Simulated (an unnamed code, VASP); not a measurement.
# Cross-check of B27P26 (V_P) between VASP and the unnamed code, part 2 of 2

Wanted: the spread between two codes on one cell, functional and k mesh. Of the first pair: The structure shown is the start of the unnamed-code relaxation below; VASP solves that cell, so the two are compared at the walk's first step.

VASP 6.6.1 and the unnamed code.

So far. Step 3 (VASP: single point, r2SCAN, start cell, pair 1): The run ends at a pressure of -15.79 GPa, with forces up to 2.4 eV/Å.

## (4) Side by side

Known differences besides the potentials themselves: VASP starts from the moments at which the unnamed code ended; VASP keeps PBE cores, the unnamed code makes them for the functional; fixed occupations in the unnamed code, narrow Gaussian smearing in VASP; the cutoff is 500 eV in the unnamed code and 460 eV in VASP (PREC = Accurate, projectors in real space). Total energies have different zeros and are not compared.

Forces on 10 of the 53 atoms, those with the largest forces and the largest differences (eV/Å; atoms numbered as in POSCAR):

```
atom        unnamed x, y, z           VASP x, y, z
  B9  0.630, -1.293, -0.880  0.652, -1.311, -0.905
 B15  -0.285, 0.895, -1.112  -0.308, 0.913, -1.133
 B17  -1.058, -0.844, 1.409  -1.078, -0.864, 1.424
 B18    1.271, 0.800, 0.441    1.293, 0.822, 0.459
 B27   1.718, 0.111, -0.291   1.716, 0.113, -0.288
 P30   1.081, -1.225, 0.980   1.079, -1.222, 0.980
 P33   0.638, 1.730, -0.727   0.639, 1.729, -0.731
 P39   1.726, 1.380, -0.868   1.723, 1.377, -0.865
 P44   0.741, 1.235, -1.034   0.735, 1.230, -1.030
 P49   -1.635, 0.577, 0.498   -1.630, 0.581, 0.500
```

The forces differ by 6.8 meV/Å r.m.s., which is 0.9 % of the r.m.s. force of 0.772 eV/Å (both taken over all components). Moments aren't recorded for both runs of this pair, so they may hold unlike magnetic states. The cell carries a charge of +3 e against a uniform background, so its pressure also hangs on how the neutralising background is counted, and in a defect's cell a gap may be the spacing between its levels.

## (5) the unnamed code: relaxation, r2SCAN

This run makes the geometry at which the two programs are then compared.

The structure compared here is the end of the unnamed-code relaxation.

This is the run of step 2 again, met here at its other cell.

## (6) VASP: single point, r2SCAN, relaxed atoms in a fixed cell, pair 2

The same cell, functional and mesh now go to VASP, with its own data sets.

INCAR

```
SYSTEM = B27P26
PREC = Accurate
ENCUT = 460
EDIFF = 1E-06
NELM = 200
ISMEAR = 0
SIGMA = 0.01
LREAL = Auto
ALGO = Normal
METAGGA = R2SCAN
LASPH = .TRUE.
NELECT = 208
NBANDS = 141
ISPIN = 2
MAGMOM = 0.02 0.01 0.02 0.02 0.02 0.02 0.02 0.02 0.08 0.01 0.02 0.01 0.02 0.02 0.08 0.01 0.09 0.11 0.02 0.01 0.01 0.02 0.01 0.02 0.01 0.02 0.02 0.01 0 0 0 0 0 0 0.01 0.01 0.01 0.01 0 0 0.01 0.01 0.01 0.01 0.01 0.01 0.01 0.01 0 0 0.01 0.01 0.01
LORBIT = 11
LWAVE = .FALSE.
LCHARG = .FALSE.
ISIF = 2
ISYM = 0
NUPDOWN = 2
GGA_COMPAT = .FALSE.
LMIXTAU = .TRUE.
```

POSCAR

```
B27P26
1.0
    0.0000000000      6.9066245700      6.9066245700
    6.9066245700      0.0000000000      6.9066245700
    6.9066245700      6.9066245700      0.0000000000
B P
27 26
Direct
    0.0005217248      0.9991807894      0.9995756617
    0.9997943890      0.9990309632      0.3323023457
    0.0000595560      0.9992537999      0.6678267098
    0.9997075978      0.3316129432      0.9997793060
    0.0007144769      0.3325519718      0.3328689665
    0.9999552809      0.3318319498      0.6679710369
    0.9999873382      0.6673298885      0.9998578016
    0.9999486200      0.6674339374      0.3323797814
    0.9572014581      0.6804026089      0.6814414098
    0.3349714159      0.9979595127      0.9987482264
    0.3355746760      0.9992908816      0.3323462217
    0.3351852499      0.9980628693      0.6676471135
    0.3354761991      0.3318427537      0.9998755387
    0.3355567577      0.3318341058      0.3323798841
    0.3484190407      0.2891332280      0.6814597853
    0.3350982728      0.6669826714      0.9987549967
    0.3484714832      0.6804677792      0.2900237089
    0.3476477456      0.6796127401      0.6805438743
    0.6674612703      0.9992760957      0.9995112995
    0.6674504707      0.9992939332      0.3325593541
    0.6660746825      0.9980096015      0.6675751872
    0.6673614536      0.3323248283      0.9995970087
    0.6670939814      0.3317125098      0.3323245001
    0.6673539862      0.3319321647      0.6678556121
    0.6660252053      0.6668943272      0.9987522003
    0.6673898441      0.6674484651      0.3323615543
    0.6661594527      0.6670841984      0.6676729048
    0.2506584658      0.2493147909      0.2506854320
    0.2491937111      0.2502010134      0.5822409231
    0.2492491569      0.2500186549      0.9195816079
    0.2490574179      0.5810606511      0.2513476203
    0.2490766835      0.5810851145      0.9192222460
    0.2492920322      0.9186065375      0.2509378346
    0.2492696149      0.9179525335      0.5823207844
    0.2500379278      0.9161012854      0.9173027885
    0.5845603393      0.2489413166      0.2501163212
    0.5865408490      0.2501460473      0.5822059498
    0.5843014745      0.2489389792      0.9178125711
    0.5866016332      0.5812788687      0.2509643850
    0.5859033607      0.5813282326      0.5823742995
    0.5840932908      0.5820305063      0.9173338825
    0.5844023254      0.9165044764      0.2501444324
    0.5842217931      0.9162501552      0.5830277849
    0.5842747171      0.9162643383      0.9172491598
    0.9174267684      0.2494657808      0.2506160731
    0.9172875605      0.2493853094      0.5840997646
    0.9167999173      0.2488429798      0.9180061833
    0.9172346227      0.5827451729      0.2506978058
    0.9181867159      0.5812401275      0.5822786642
    0.9180749352      0.5812311570      0.9195542296
    0.9168815453      0.9166438267      0.2500963785
    0.9181882696      0.9185169309      0.5821942753
    0.9168841543      0.9163791404      0.9177888754
```

KPOINTS

```
Points of the shifted mesh
8
Reciprocal
 0.2500000000  0.2500000000  0.2500000000 1
 0.2500000000  0.2500000000  0.7500000000 1
 0.2500000000  0.7500000000  0.2500000000 1
 0.2500000000  0.7500000000  0.7500000000 1
 0.7500000000  0.2500000000  0.2500000000 1
 0.7500000000  0.2500000000  0.7500000000 1
 0.7500000000  0.7500000000  0.2500000000 1
 0.7500000000  0.7500000000  0.7500000000 1
```

PAW data sets: B and P (PBE family, release 64).

On the command line:

```sh
$ export OMP_NUM_THREADS=3
$ mpirun -np 1 vasp_std
```

Numbers of over 12 decimals in the logs are rounded to 6 here.

What it wrote:

```text
[banner, memory and clock lines left out]
running    1 mpi-ranks, on    1 nodes
[...]
Offloading initialized ...    1 GPUs detected
[...]
[... a notice as in an earlier step ...]

 LDA part: xc-table for (None), standard interpolation
 POSCAR, INCAR and KPOINTS ok, starting setup
[...]
entering main loop
       N       E                     dE             d eps       ncg     rms          rms(c)
DAV:   1     0.477172634838E+03    0.47717E+03   -0.86583E+04  4512   0.122E+03
DAV:   2    -0.452664471078E+03   -0.92984E+03   -0.87701E+03  5482   0.217E+02
DAV:   3    -0.514914121409E+03   -0.62250E+02   -0.61105E+02  5568   0.532E+01
DAV:   4    -0.516432485579E+03   -0.15184E+01   -0.15072E+01  5680   0.877E+00
DAV:   5    -0.516476926277E+03   -0.44441E-01   -0.44333E-01  5560   0.144E+00BRMIX: very serious problems
 the old and the new charge density differ
 old charge density:   211.00000 new  208.00000
    0.383E+01
DAV:   6    -0.472750856324E+03    0.43726E+02   -0.19234E+01  5184   0.958E+00    0.232E+01
DAV:   7    -0.471809940212E+03    0.94092E+00   -0.69489E+00  5520   0.529E+00    0.427E+00
DAV:   8    -0.471764162039E+03    0.45778E-01   -0.40901E-01  5456   0.171E+00    0.160E+00
DAV:   9    -0.471771087249E+03   -0.69252E-02   -0.40574E-02  5600   0.498E-01    0.879E-01
[...]
DAV:  14    -0.471776449023E+03   -0.92750E-06   -0.12357E-05  5368   0.104E-02    0.148E-02
DAV:  15    -0.471776451776E+03   -0.27529E-05   -0.23118E-06  3568   0.403E-03    0.501E-03
DAV:  16    -0.471776451637E+03    0.13946E-06   -0.57625E-07  3264   0.202E-03
   1 F= -.47177645E+03 E0= -.47177641E+03  d E =-.787813E-04  mag=     2.0000
```

Parts of OUTCAR (step 6):

```text
  FREE ENERGIE OF THE ION-ELECTRON SYSTEM (eV)
  ---------------------------------------------------
  free  energy   TOTEN  =      -471.7764516366 eV

  energy  without entropy=     -471.7763728553  energy(sigma->0) =     -471.77641225

 magnetization (x)
# of ion       s       p       d       tot
------------------------------------------
    1        0.001   0.016   0.000   0.017
    2        0.001   0.013   0.000   0.014
    3        0.002   0.020   0.000   0.022
    4        0.001   0.015   0.000   0.016
    5        0.003   0.024   0.000   0.026
    6        0.002   0.020   0.000   0.022
    7        0.002   0.019   0.000   0.020
    8        0.002   0.017   0.000   0.018
    9        0.014   0.083   0.000   0.097
   10        0.004   0.008   0.000   0.012
   11        0.002   0.017   0.000   0.019
   12        0.005   0.010   0.000   0.015
   13        0.002   0.018   0.000   0.020
[...]
--------------------------------------------------
tot          0.109   0.905   0.000   1.015

[... 1 part as in an earlier step ...]
```

The run ends at a pressure of -13.95 GPa, with forces up to 0.067 eV/Å.

## (7) Comparison

What differs besides the data sets and the points named for the pairs above, as far as they apply: site moments are counted in spheres of each program's own size. Total energies have different zeros and are not compared.

Compared:

```
                             quantity  unnamed  VASP  difference
total moment, fixed by the input (μB)    2.00  2.00        0.00
                   moment on B18 (μB)    0.11  0.12       -0.02
                   moment on B15 (μB)    0.08  0.10       -0.01
                    moment on B9 (μB)    0.08  0.10       -0.01
                   moment on B17 (μB)    0.09  0.09       -0.01
```

Forces on 7 of the 53 atoms, those with the largest forces and the largest differences (eV/Å; atoms numbered as in POSCAR):

```
atom         unnamed x, y, z            VASP x, y, z
 B17  -0.002, -0.002, -0.001     0.012, 0.011, 0.058
 P28   -0.004, -0.002, 0.008    -0.029, 0.031, 0.040
 P30    0.000, 0.000, -0.001  -0.036, -0.005, -0.039
 P32   -0.002, -0.001, 0.011   -0.021, -0.011, 0.061
 P33    0.001, 0.002, -0.001   -0.037, 0.021, -0.052
 P39     0.002, 0.000, 0.000   0.011, -0.029, -0.049
 P50     0.000, 0.000, 0.000  -0.005, -0.035, -0.042
```

The forces differ by 20 meV/Å r.m.s., where the r.m.s. force is 0.004 eV/Å in the unnamed code and 0.022 eV/Å in VASP: the atoms lie near their places of rest in the unnamed code, so a percentage would say little (all taken over all components). The cell carries a charge of +3 e against a uniform background, so its pressure also hangs on how the neutralising background is counted, and in a defect's cell a gap may be the spacing between its levels.

## (8) Summary of results

```
r.m.s. force difference (single point, r2SCAN, start cell, pair 1)                    : 0.88 % of the r.m.s. force
r.m.s. force difference (single point, r2SCAN, relaxed atoms in a fixed cell, pair 2) : 20 meV/Å
```

What this shows: The r.m.s. force difference is 20 meV/Å (single point, r2SCAN, relaxed atoms in a fixed cell, pair 2), beyond the 12 meV/Å picked in this series as the mark of a large difference. What causes the difference of the single point, r2SCAN, relaxed atoms in a fixed cell, pair 2 pair stays open here. How closely two codes agree says nothing of how well the functional describes the real material.

[Lines on the potential files, build, host, timing and source positions are cut from VASP's logs without a mark.]

[Logs are printed without paths, hosts, clocks, repeated set-up lines and the standing remarks that a program may print on its own settings, such as how far it seeks lower states.]

[Hosts, paths, dates, database ids (printed as entryN), source tags and the programs' standing remarks are cut or masked in the printed files.]

[VASP runs that did not converge can be left out without a line of their own.]
